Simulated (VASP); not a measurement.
# Gap, carriers and strain in CsPbCl3, part 2 of 3

Aim: the gap of CsPbCl3, the masses at its band edges and their response to strain. The start is a cell from a database of measured crystal structures.

VASP 6.6.1, plane waves and PAW; the level of theory is named at each step.

So far, least gap on mesh and path (eV): step 3 (bands on a dense mesh, PBEsol) 1.81; step 5 (bands with spin-orbit coupling, PBEsol, spin-orbit coupling) 0.743.

### 8. Bands on the mesh of the strain series

The unstrained gap is taken on the mesh of the strained cells, so that mesh errors cancel.

INCAR reads:

```
SYSTEM = CsPbCl3
PREC = Accurate
ENCUT = 400
EDIFF = 1E-06
NELM = 100
ISMEAR = 0
SIGMA = 0.02
LREAL = .FALSE.
ALGO = Normal
GGA = PS
NBANDS = 37
LORBIT = 11
LWAVE = .FALSE.
LCHARG = .FALSE.
KPAR = 4
ISIF = 2
```

POSCAR reads:

```
CsPbCl3
1.0
    5.6050000000      0.0000000000      0.0000000000
    0.0000000000      5.6050000000      0.0000000000
    0.0000000000      0.0000000000      5.6050000000
Cs Pb Cl
1 1 3
Direct
    0.0000000000      0.0000000000      0.0000000000
    0.5000000000      0.5000000000      0.5000000000
    0.5000000000      0.5000000000      0.0000000000
    0.0000000000      0.5000000000      0.5000000000
    0.5000000000      0.0000000000      0.5000000000
```

KPOINTS reads:

```
Automatic mesh
0
Gamma
6 6 6
0 0 0
```

KPOINTS_OPT reads:

```
Line mode
16
Line-mode
Reciprocal
  0.00000000   0.00000000   0.00000000 GAMMA
  0.00000000   0.50000000   0.00000000 X

  0.00000000   0.50000000   0.00000000 X
  0.50000000   0.50000000   0.00000000 M

  0.50000000   0.50000000   0.00000000 M
  0.00000000   0.00000000   0.00000000 GAMMA

  0.00000000   0.00000000   0.00000000 GAMMA
  0.50000000   0.50000000   0.50000000 R

  0.50000000   0.50000000   0.50000000 R
  0.00000000   0.50000000   0.00000000 X

  0.50000000   0.50000000   0.00000000 M
  0.50000000   0.50000000   0.50000000 R
```

Potentials, in the order of the species: Cs_sv, Pb_d and Cl (PBE family, release 64).

Run with:

```console
> mpirun -np 4 vasp_std
```

Wall time 79 s (4 MPI ranks of Intel Xeon 6975P-C (Granite Rapids), shared host); peak memory 1.3 GiB.

This step gave:

```
SCF cycles                        : 13
bands                             : 37
free energy (TOTEN)               : -18.38 eV
Fermi energy                      : 1.792 eV
pressure                          : 0.1545 GPa
least gap on mesh and path        : 1.808 eV
least direct gap on mesh and path : 1.808 eV
```

The electronic bands at the labelled points (eV, zero at the valence-band top; v1 is the highest filled band, c1 the lowest empty one):

| point | v4 | v3 | v2 | v1 | c1 | c2 | c3 | c4 |
| --- | --- | --- | --- | --- | --- | --- | --- | --- |
| Γ | -2.64 | -2.53 | -2.53 | -2.53 | 3.21 | 4.20 | 4.20 | 5.10 |
| 0.53 of the way | -2.70 | -2.59 | -2.59 | -2.40 | 3.76 | 4.48 | 4.66 | 4.75 |
| X | -2.74 | -2.64 | -2.64 | -1.69 | 2.93 | 4.59 | 5.13 | 5.25 |
| 0.53 of the way | -2.74 | -2.66 | -2.38 | -1.42 | 2.64 | 3.84 | 5.01 | 5.12 |
| M | -2.83 | -2.76 | -2.21 | -0.82 | 2.41 | 2.41 | 4.84 | 5.31 |
| 0.47 of the way | -2.68 | -2.63 | -2.41 | -2.17 | 3.92 | 3.99 | 4.56 | 5.03 |
| Γ | -2.64 | -2.53 | -2.53 | -2.53 | 3.21 | 4.20 | 4.20 | 5.10 |
| 0.47 of the way | -2.46 | -2.46 | -2.45 | -2.25 | 3.97 | 4.01 | 4.01 | 4.76 |
| R | -2.20 | -2.20 | -2.20 | 0.00 | 1.81 | 1.81 | 1.81 | 4.99 |
| 0.47 of the way | -2.47 | -2.44 | -2.33 | -1.20 | 2.32 | 3.41 | 3.57 | 5.14 |
| X | -2.74 | -2.64 | -2.64 | -1.69 | 2.93 | 4.59 | 5.13 | 5.25 |
| jump to M | -2.83 | -2.76 | -2.21 | -0.82 | 2.41 | 2.41 | 4.84 | 5.31 |
| 0.53 of the way | -2.41 | -2.41 | -2.21 | -0.59 | 2.08 | 2.08 | 3.26 | 5.31 |
| R | -2.20 | -2.20 | -2.20 | 0.00 | 1.81 | 1.81 | 1.81 | 4.99 |

Of the projections kept (Cs, Pb, Cl), the largest for each band there; the rest of the weight can lie on other orbitals:

| point | v4 | v3 | v2 | v1 | c1 | c2 | c3 | c4 |
| --- | --- | --- | --- | --- | --- | --- | --- | --- |
| Γ | Cl 1.00 | Cl 0.98 | Cl 0.98 | Cl 0.98 | Cs 0.48 | Cs 0.90 | Cs 0.90 | Cs 0.89 |
| X | Cl 0.98 | Cl 0.99 | Cl 0.99 | Cl 0.76 | Pb 0.74 | Cs 0.49 | Cs 0.69 | Cl 0.49 |
| M | Cl 0.99 | Cl 0.95 | Cl 1.00 | Cl 0.69 | Pb 0.81 | Pb 0.81 | Pb 0.52 | Cs 0.79 |
| Γ | Cl 1.00 | Cl 0.98 | Cl 0.98 | Cl 0.98 | Cs 0.48 | Cs 0.90 | Cs 0.90 | Cs 0.89 |
| R | Cl 1.00 | Cl 1.00 | Cl 1.00 | Cl 0.64 | Pb 0.85 | Pb 0.85 | Pb 0.85 | Cs 1.00 |
| X | Cl 0.98 | Cl 0.99 | Cl 0.99 | Cl 0.76 | Pb 0.74 | Cs 0.49 | Cs 0.69 | Cl 0.49 |

The value for the least gap on mesh and path stays at 1.81 eV, as in step 3 (changed since: k-mesh 6×6×6 and points per path segment 16).

### 9. Strained cell, atoms relaxed, strain hydrostatic -0.5 %

Strain can move atoms inside the cell where symmetry leaves them free, so a relaxation comes before the gap is read.

Changes to INCAR since step 8:

```diff
@@ -10,3 +10,3 @@
 GGA = PS
-NBANDS = 37
+NBANDS = 28
 LORBIT = 11
@@ -15,2 +15,5 @@
 KPAR = 4
+IBRION = 2
+NSW = 30
 ISIF = 2
+EDIFFG = -0.003
```

Changes to POSCAR since step 8:

```diff
@@ -2,5 +2,5 @@
 1.0
-    5.6050000000      0.0000000000      0.0000000000
-    0.0000000000      5.6050000000      0.0000000000
-    0.0000000000      0.0000000000      5.6050000000
+    5.5769750000      0.0000000000      0.0000000000
+    0.0000000000      5.5769750000      0.0000000000
+    0.0000000000      0.0000000000      5.5769750000
 Cs Pb Cl
```

KPOINTS is that of step 8.

Run with:

```console
> mpirun -np 4 vasp_std
```

Run time: 14 s. Hardware: 4 MPI ranks; peak memory 0.95 GiB.

The forces vanish from the start, and no atom moves.

Numbers from this step:

- bands: 28
- Fermi energy: 2.021 eV
- pressure: 0.5552 GPa
- gap on the k-mesh: 1.739 eV
- least direct gap on the k-mesh: 1.739 eV

### 10. Bands of the strained cell, strain hydrostatic -0.5 %

The gap is read at the strained, relaxed geometry.

Changes to INCAR since step 9:

```diff
@@ -10,3 +10,3 @@
 GGA = PS
-NBANDS = 28
+NBANDS = 37
 LORBIT = 11
@@ -15,5 +15,2 @@
 KPAR = 4
-IBRION = 2
-NSW = 30
 ISIF = 2
-EDIFFG = -0.003
```

POSCAR is that of step 9.

KPOINTS is that of step 9.

KPOINTS_OPT is that of step 8.

Run with:

```console
> mpirun -np 4 vasp_std
```

Elapsed: 62 s, on 4 MPI ranks; peak memory 1.2 GiB.

Numbers from this step:

* bands: 37
* Fermi energy: 2.092 eV
* pressure: 0.5565 GPa
* least gap on mesh and path: 1.739 eV
* least direct gap on mesh and path: 1.739 eV

Electronic bands along the path, in eV, zero at the valence-band top; v1 is the highest filled band, c1 the lowest empty one:

| point | v4 | v3 | v2 | v1 | c1 | c2 | c3 | c4 |
| --- | --- | --- | --- | --- | --- | --- | --- | --- |
| Γ | -2.76 | -2.65 | -2.65 | -2.65 | 3.12 | 4.09 | 4.09 | 5.00 |
| 0.47 of the way | -2.81 | -2.70 | -2.70 | -2.57 | 3.60 | 4.44 | 4.46 | 4.83 |
| X | -2.87 | -2.77 | -2.77 | -1.75 | 2.90 | 4.51 | 5.04 | 5.22 |
| 0.53 of the way | -2.87 | -2.77 | -2.49 | -1.47 | 2.59 | 3.82 | 4.97 | 5.06 |
| M | -2.96 | -2.87 | -2.33 | -0.85 | 2.36 | 2.36 | 4.81 | 5.22 |
| 0.53 of the way | -2.77 | -2.74 | -2.56 | -2.44 | 3.92 | 4.31 | 4.48 | 4.85 |
| Γ | -2.76 | -2.65 | -2.65 | -2.65 | 3.12 | 4.09 | 4.09 | 5.00 |
| 0.53 of the way | -2.55 | -2.55 | -2.53 | -2.05 | 3.59 | 3.59 | 3.72 | 4.77 |
| R | -2.31 | -2.31 | -2.31 | 0.00 | 1.74 | 1.74 | 1.74 | 4.90 |
| 0.47 of the way | -2.58 | -2.56 | -2.45 | -1.24 | 2.27 | 3.36 | 3.53 | 5.06 |
| X | -2.87 | -2.77 | -2.77 | -1.75 | 2.90 | 4.51 | 5.04 | 5.22 |
| jump to M | -2.96 | -2.87 | -2.33 | -0.85 | 2.36 | 2.36 | 4.81 | 5.22 |
| 0.47 of the way | -2.58 | -2.58 | -2.32 | -0.68 | 2.08 | 2.08 | 3.48 | 5.33 |
| R | -2.31 | -2.31 | -2.31 | 0.00 | 1.74 | 1.74 | 1.74 | 4.90 |

Of the projections kept (Cs, Pb, Cl), the largest for each band there; the rest of the weight can lie on other orbitals:

| point | v4 | v3 | v2 | v1 | c1 | c2 | c3 | c4 |
| --- | --- | --- | --- | --- | --- | --- | --- | --- |
| Γ | Cl 1.00 | Cl 0.98 | Cl 0.98 | Cl 0.98 | Cs 0.48 | Cs 0.90 | Cs 0.90 | Cs 0.88 |
| X | Cl 0.98 | Cl 0.99 | Cl 0.99 | Cl 0.76 | Pb 0.74 | Cs 0.49 | Cs 0.68 | Cl 0.49 |
| M | Cl 0.99 | Cl 0.94 | Cl 1.00 | Cl 0.68 | Pb 0.80 | Pb 0.80 | Pb 0.51 | Cs 0.79 |
| Γ | Cl 1.00 | Cl 0.98 | Cl 0.98 | Cl 0.98 | Cs 0.48 | Cs 0.90 | Cs 0.90 | Cs 0.88 |
| R | Cl 1.00 | Cl 1.00 | Cl 1.00 | Cl 0.64 | Pb 0.84 | Pb 0.84 | Pb 0.84 | Cs 1.00 |
| X | Cl 0.98 | Cl 0.99 | Cl 0.99 | Cl 0.76 | Pb 0.74 | Cs 0.49 | Cs 0.68 | Cl 0.49 |

Between step 8 and this run (strain hydrostatic -0.5 %) the value for the least gap on mesh and path moves from 1.81 eV to 1.74 eV.

### 11. Strained cell, atoms relaxed, strain hydrostatic 0.5 %

Changes to INCAR since step 10:

```diff
@@ -10,3 +10,3 @@
 GGA = PS
-NBANDS = 37
+NBANDS = 28
 LORBIT = 11
@@ -15,2 +15,5 @@
 KPAR = 4
+IBRION = 2
+NSW = 30
 ISIF = 2
+EDIFFG = -0.003
```

Changes to POSCAR since step 10:

```diff
@@ -2,5 +2,5 @@
 1.0
-    5.5769750000      0.0000000000      0.0000000000
-    0.0000000000      5.5769750000      0.0000000000
-    0.0000000000      0.0000000000      5.5769750000
+    5.6330250000      0.0000000000      0.0000000000
+    0.0000000000      5.6330250000      0.0000000000
+    0.0000000000      0.0000000000      5.6330250000
 Cs Pb Cl
```

KPOINTS is that of step 10.

Run with:

```console
> mpirun -np 4 vasp_std
```

Elapsed: 19 s, on 4 MPI ranks; peak memory 1.1 GiB; 71 s of CPU time.

The forces vanish from the start, and no atom moves.

### 12. Bands of the strained cell, strain hydrostatic 0.5 %

Changes to INCAR since step 11:

```diff
@@ -10,3 +10,3 @@
 GGA = PS
-NBANDS = 28
+NBANDS = 37
 LORBIT = 11
@@ -15,5 +15,2 @@
 KPAR = 4
-IBRION = 2
-NSW = 30
 ISIF = 2
-EDIFFG = -0.003
```

POSCAR is that of step 11.

KPOINTS is that of step 11.

KPOINTS_OPT is that of step 10.

Run with:

```console
> mpirun -np 4 vasp_std
```

Run time: 76 s. Hardware: 4 MPI ranks; peak memory 1.3 GiB; 5 min of CPU time.

The run ends at a pressure of -0.22 GPa.

### 13. Strained cell, atoms relaxed, strain along x -0.5 %

Changes to INCAR since step 12:

```diff
@@ -10,3 +10,3 @@
 GGA = PS
-NBANDS = 37
+NBANDS = 28
 LORBIT = 11
@@ -15,2 +15,5 @@
 KPAR = 4
+IBRION = 2
+NSW = 30
 ISIF = 2
+EDIFFG = -0.003
```

Changes to POSCAR since step 12:

```diff
@@ -2,5 +2,5 @@
 1.0
-    5.6330250000      0.0000000000      0.0000000000
-    0.0000000000      5.6330250000      0.0000000000
-    0.0000000000      0.0000000000      5.6330250000
+    5.5769750000      0.0000000000      0.0000000000
+    0.0000000000      5.6050000000      0.0000000000
+    0.0000000000      0.0000000000      5.6050000000
 Cs Pb Cl
```

KPOINTS is that of step 12.

Run with:

```console
> mpirun -np 4 vasp_std
```

Wall time 30 s (4 MPI ranks); peak memory 1.2 GiB.

The run keeps the 16 symmetry operations of its start, so it cannot find a distortion of lower symmetry.

The forces vanish from the start, and no atom moves.

### 14. Bands of the strained cell, strain along x -0.5 %

Changes to INCAR since step 13:

```diff
@@ -10,3 +10,3 @@
 GGA = PS
-NBANDS = 28
+NBANDS = 37
 LORBIT = 11
@@ -15,5 +15,2 @@
 KPAR = 4
-IBRION = 2
-NSW = 30
 ISIF = 2
-EDIFFG = -0.003
```

POSCAR is that of step 13.

KPOINTS is that of step 13.

KPOINTS_OPT reads:

```
Line mode
16
Line-mode
Reciprocal
  0.00000000   0.00000000   0.00000000 GAMMA
  0.00000000   0.00000000   0.50000000 X

  0.00000000   0.00000000   0.50000000 X
  0.00000000   0.50000000   0.50000000 M

  0.00000000   0.50000000   0.50000000 M
  0.00000000   0.00000000   0.00000000 GAMMA

  0.00000000   0.00000000   0.00000000 GAMMA
  0.50000000   0.00000000   0.00000000 Z

  0.50000000   0.00000000   0.00000000 Z
  0.50000000   0.00000000   0.50000000 R

  0.50000000   0.00000000   0.50000000 R
  0.50000000   0.50000000   0.50000000 A

  0.50000000   0.50000000   0.50000000 A
  0.50000000   0.00000000   0.00000000 Z

  0.00000000   0.00000000   0.50000000 X
  0.50000000   0.00000000   0.50000000 R

  0.00000000   0.50000000   0.50000000 M
  0.50000000   0.50000000   0.50000000 A
```

Run with:

```console
> mpirun -np 4 vasp_std
```

Wall time 1.7 min (4 MPI ranks); peak memory 1.6 GiB; 6.7 min of CPU time.

Electronic bands along the path, in eV, zero at the valence-band top; v1 is the highest filled band, c1 the lowest empty one:

| point | v4 | v3 | v2 | v1 | c1 | c2 | c3 | c4 |
| --- | --- | --- | --- | --- | --- | --- | --- | --- |
| Γ | -2.67 | -2.57 | -2.57 | -2.57 | 3.18 | 4.16 | 4.17 | 5.05 |
| 0.53 of the way | -2.73 | -2.63 | -2.63 | -2.44 | 3.73 | 4.46 | 4.62 | 4.71 |
| X | -2.78 | -2.69 | -2.68 | -1.73 | 2.91 | 4.56 | 5.09 | 5.22 |
| 0.53 of the way | -2.78 | -2.70 | -2.41 | -1.45 | 2.62 | 3.82 | 5.05 | 5.10 |
| M | -2.87 | -2.79 | -2.25 | -0.85 | 2.39 | 2.39 | 4.88 | 5.28 |
| 0.47 of the way | -2.71 | -2.67 | -2.45 | -2.20 | 3.90 | 3.97 | 4.53 | 4.99 |
| Γ | -2.67 | -2.57 | -2.57 | -2.57 | 3.18 | 4.16 | 4.17 | 5.05 |
| 0.47 of the way | -2.73 | -2.62 | -2.62 | -2.50 | 3.66 | 4.51 | 4.54 | 4.88 |
| Z | -2.79 | -2.68 | -2.68 | -1.69 | 2.93 | 4.57 | 5.12 | 5.21 |
| 0.47 of the way | -2.77 | -2.69 | -2.46 | -1.49 | 2.69 | 4.09 | 4.99 | 5.01 |
| R | -2.87 | -2.80 | -2.25 | -0.82 | 2.38 | 2.42 | 4.80 | 5.28 |
| 0.47 of the way | -2.50 | -2.50 | -2.25 | -0.65 | 2.10 | 2.14 | 3.49 | 5.37 |
| A | -2.24 | -2.24 | -2.24 | 0.00 | 1.77 | 1.77 | 1.81 | 4.96 |
| 0.47 of the way | -2.50 | -2.48 | -2.37 | -1.19 | 2.32 | 3.37 | 3.54 | 5.11 |
| Z | -2.79 | -2.68 | -2.68 | -1.69 | 2.93 | 4.57 | 5.12 | 5.21 |
| jump to X | -2.78 | -2.69 | -2.68 | -1.73 | 2.91 | 4.56 | 5.09 | 5.22 |
| 0.47 of the way | -2.77 | -2.69 | -2.46 | -1.52 | 2.66 | 4.16 | 4.99 | 5.01 |
| R | -2.87 | -2.80 | -2.25 | -0.82 | 2.38 | 2.42 | 4.80 | 5.28 |
| jump to M | -2.87 | -2.79 | -2.25 | -0.85 | 2.39 | 2.39 | 4.88 | 5.28 |
| 0.47 of the way | -2.50 | -2.50 | -2.25 | -0.68 | 2.11 | 2.11 | 3.55 | 5.37 |
| A | -2.24 | -2.24 | -2.24 | 0.00 | 1.77 | 1.77 | 1.81 | 4.96 |

Of the projections kept (Cs, Pb, Cl), the largest for each band there; the rest of the weight can lie on other orbitals:

| point | v4 | v3 | v2 | v1 | c1 | c2 | c3 | c4 |
| --- | --- | --- | --- | --- | --- | --- | --- | --- |
| Γ | Cl 1.00 | Cl 0.98 | Cl 0.98 | Cl 0.98 | Cs 0.48 | Cs 0.90 | Cs 0.90 | Cs 0.89 |
| X | Cl 0.98 | Cl 0.99 | Cl 0.99 | Cl 0.76 | Pb 0.74 | Cs 0.49 | Cs 0.69 | Cl 0.49 |
| M | Cl 0.99 | Cl 0.95 | Cl 1.00 | Cl 0.68 | Pb 0.80 | Pb 0.80 | Pb 0.51 | Cs 0.79 |
| Γ | Cl 1.00 | Cl 0.98 | Cl 0.98 | Cl 0.98 | Cs 0.48 | Cs 0.90 | Cs 0.90 | Cs 0.89 |
| Z | Cl 0.98 | Cl 0.99 | Cl 0.99 | Cl 0.76 | Pb 0.75 | Cs 0.49 | Cs 0.68 | Cl 0.49 |
| R | Cl 0.99 | Cl 0.95 | Cl 1.00 | Cl 0.68 | Pb 0.81 | Pb 0.81 | Pb 0.52 | Cs 0.79 |

For the least gap on mesh and path, step 8 gave 1.81 eV; this run, with strain along x -0.5 %, gives 1.77 eV.

### 15. Strained cell, atoms relaxed, strain along x 0.5 %

Changes to INCAR since step 14:

```diff
@@ -10,3 +10,3 @@
 GGA = PS
-NBANDS = 37
+NBANDS = 28
 LORBIT = 11
@@ -15,2 +15,5 @@
 KPAR = 4
+IBRION = 2
+NSW = 30
 ISIF = 2
+EDIFFG = -0.003
```

Changes to POSCAR since step 14:

```diff
@@ -2,3 +2,3 @@
 1.0
-    5.5769750000      0.0000000000      0.0000000000
+    5.6330250000      0.0000000000      0.0000000000
     0.0000000000      5.6050000000      0.0000000000
```

KPOINTS is that of step 14.

Run with:

```console
> mpirun -np 4 vasp_std
```

It took 33 s on 4 MPI ranks; peak memory 1.3 GiB.

The forces vanish from the start, and no atom moves.

### 16. Bands of the strained cell, strain along x 0.5 %

Changes to INCAR since step 15:

```diff
@@ -10,3 +10,3 @@
 GGA = PS
-NBANDS = 28
+NBANDS = 37
 LORBIT = 11
@@ -15,5 +15,2 @@
 KPAR = 4
-IBRION = 2
-NSW = 30
 ISIF = 2
-EDIFFG = -0.003
```

POSCAR is that of step 15.

KPOINTS is that of step 15.

KPOINTS_OPT is that of step 14.

Run with:

```console
> mpirun -np 4 vasp_std
```

It took 1.8 min on 4 MPI ranks; peak memory 1.6 GiB.

The electronic bands at the labelled points (eV, zero at the valence-band top; v1 is the highest filled band, c1 the lowest empty one):

| point | v4 | v3 | v2 | v1 | c1 | c2 | c3 | c4 |
| --- | --- | --- | --- | --- | --- | --- | --- | --- |
| Γ | -2.60 | -2.49 | -2.49 | -2.49 | 3.23 | 4.23 | 4.25 | 5.13 |
| 0.53 of the way | -2.66 | -2.56 | -2.55 | -2.37 | 3.79 | 4.51 | 4.70 | 4.78 |
| X | -2.71 | -2.61 | -2.60 | -1.66 | 2.94 | 4.62 | 5.17 | 5.21 |
| 0.53 of the way | -2.71 | -2.61 | -2.34 | -1.39 | 2.65 | 3.86 | 4.96 | 5.15 |
| M | -2.80 | -2.73 | -2.18 | -0.79 | 2.43 | 2.43 | 4.80 | 5.34 |
| 0.47 of the way | -2.64 | -2.58 | -2.37 | -2.15 | 3.94 | 4.01 | 4.58 | 5.07 |
| Γ | -2.60 | -2.49 | -2.49 | -2.49 | 3.23 | 4.23 | 4.25 | 5.13 |
| 0.47 of the way | -2.64 | -2.54 | -2.54 | -2.43 | 3.69 | 4.56 | 4.59 | 4.83 |
| Z | -2.69 | -2.61 | -2.61 | -1.70 | 2.92 | 4.61 | 5.14 | 5.28 |
| 0.47 of the way | -2.69 | -2.62 | -2.38 | -1.50 | 2.68 | 4.16 | 5.03 | 5.08 |
| R | -2.78 | -2.73 | -2.18 | -0.82 | 2.41 | 2.45 | 4.88 | 5.33 |
| 0.53 of the way | -2.37 | -2.37 | -2.17 | -0.59 | 2.07 | 2.11 | 3.29 | 5.33 |
| A | -2.17 | -2.17 | -2.17 | 0.00 | 1.81 | 1.84 | 1.84 | 5.01 |
| 0.53 of the way | -2.48 | -2.44 | -2.34 | -1.34 | 2.43 | 3.78 | 3.93 | 5.11 |
| Z | -2.69 | -2.61 | -2.61 | -1.70 | 2.92 | 4.61 | 5.14 | 5.28 |
| jump to X | -2.71 | -2.61 | -2.60 | -1.66 | 2.94 | 4.62 | 5.17 | 5.21 |
| 0.47 of the way | -2.68 | -2.61 | -2.38 | -1.47 | 2.71 | 4.09 | 5.03 | 5.08 |
| R | -2.78 | -2.73 | -2.18 | -0.82 | 2.41 | 2.45 | 4.88 | 5.33 |
| jump to M | -2.80 | -2.73 | -2.18 | -0.79 | 2.43 | 2.43 | 4.80 | 5.34 |
| 0.47 of the way | -2.42 | -2.42 | -2.17 | -0.63 | 2.16 | 2.16 | 3.50 | 5.42 |
| A | -2.17 | -2.17 | -2.17 | 0.00 | 1.81 | 1.84 | 1.84 | 5.01 |

Of the projections kept (Cs, Pb, Cl), the largest for each band there; the rest of the weight can lie on other orbitals:

| point | v4 | v3 | v2 | v1 | c1 | c2 | c3 | c4 |
| --- | --- | --- | --- | --- | --- | --- | --- | --- |
| Γ | Cl 1.00 | Cl 0.98 | Cl 0.98 | Cl 0.98 | Cs 0.48 | Cs 0.90 | Cs 0.90 | Cs 0.89 |
| X | Cl 0.98 | Cl 0.99 | Cl 0.99 | Cl 0.76 | Pb 0.74 | Cs 0.48 | Cs 0.69 | Cl 0.49 |
| M | Cl 0.99 | Cl 0.95 | Cl 1.00 | Cl 0.69 | Pb 0.81 | Pb 0.81 | Pb 0.52 | Cs 0.79 |
| Γ | Cl 1.00 | Cl 0.98 | Cl 0.98 | Cl 0.98 | Cs 0.48 | Cs 0.90 | Cs 0.90 | Cs 0.89 |
| Z | Cl 0.98 | Cl 0.99 | Cl 0.99 | Cl 0.77 | Pb 0.74 | Cs 0.49 | Cs 0.69 | Cl 0.49 |
| R | Cl 0.99 | Cl 0.95 | Cl 1.00 | Cl 0.69 | Pb 0.81 | Pb 0.81 | Pb 0.52 | Cs 0.79 |

For the least gap on mesh and path, step 8 gave 1.81 eV; this run, with strain along x 0.5 %, gives 1.80 eV.

### 17. Deformation of the gap

This step: gap under strain, PBEsol; plane waves and PAW (VASP 6.6.1).

The slopes are differences of the gaps above.

This step runs nothing: it gathers the runs above.

(Part 2 of 3 ends here.)

[Lines on the potential files, build, host, timing and source positions are cut from VASP's logs without a mark.]

[Logs are printed without paths, hosts, clocks, repeated set-up lines and the standing remarks that a program may print on its own settings, such as how far it seeks lower states.]

[Hosts, paths, dates, database ids (printed as entryN), source tags and the programs' standing remarks are cut or masked in the printed files.]

[In band tables of VASP the shares of atoms and orbitals are scaled to a sum of 1 inside the atoms' spheres.]
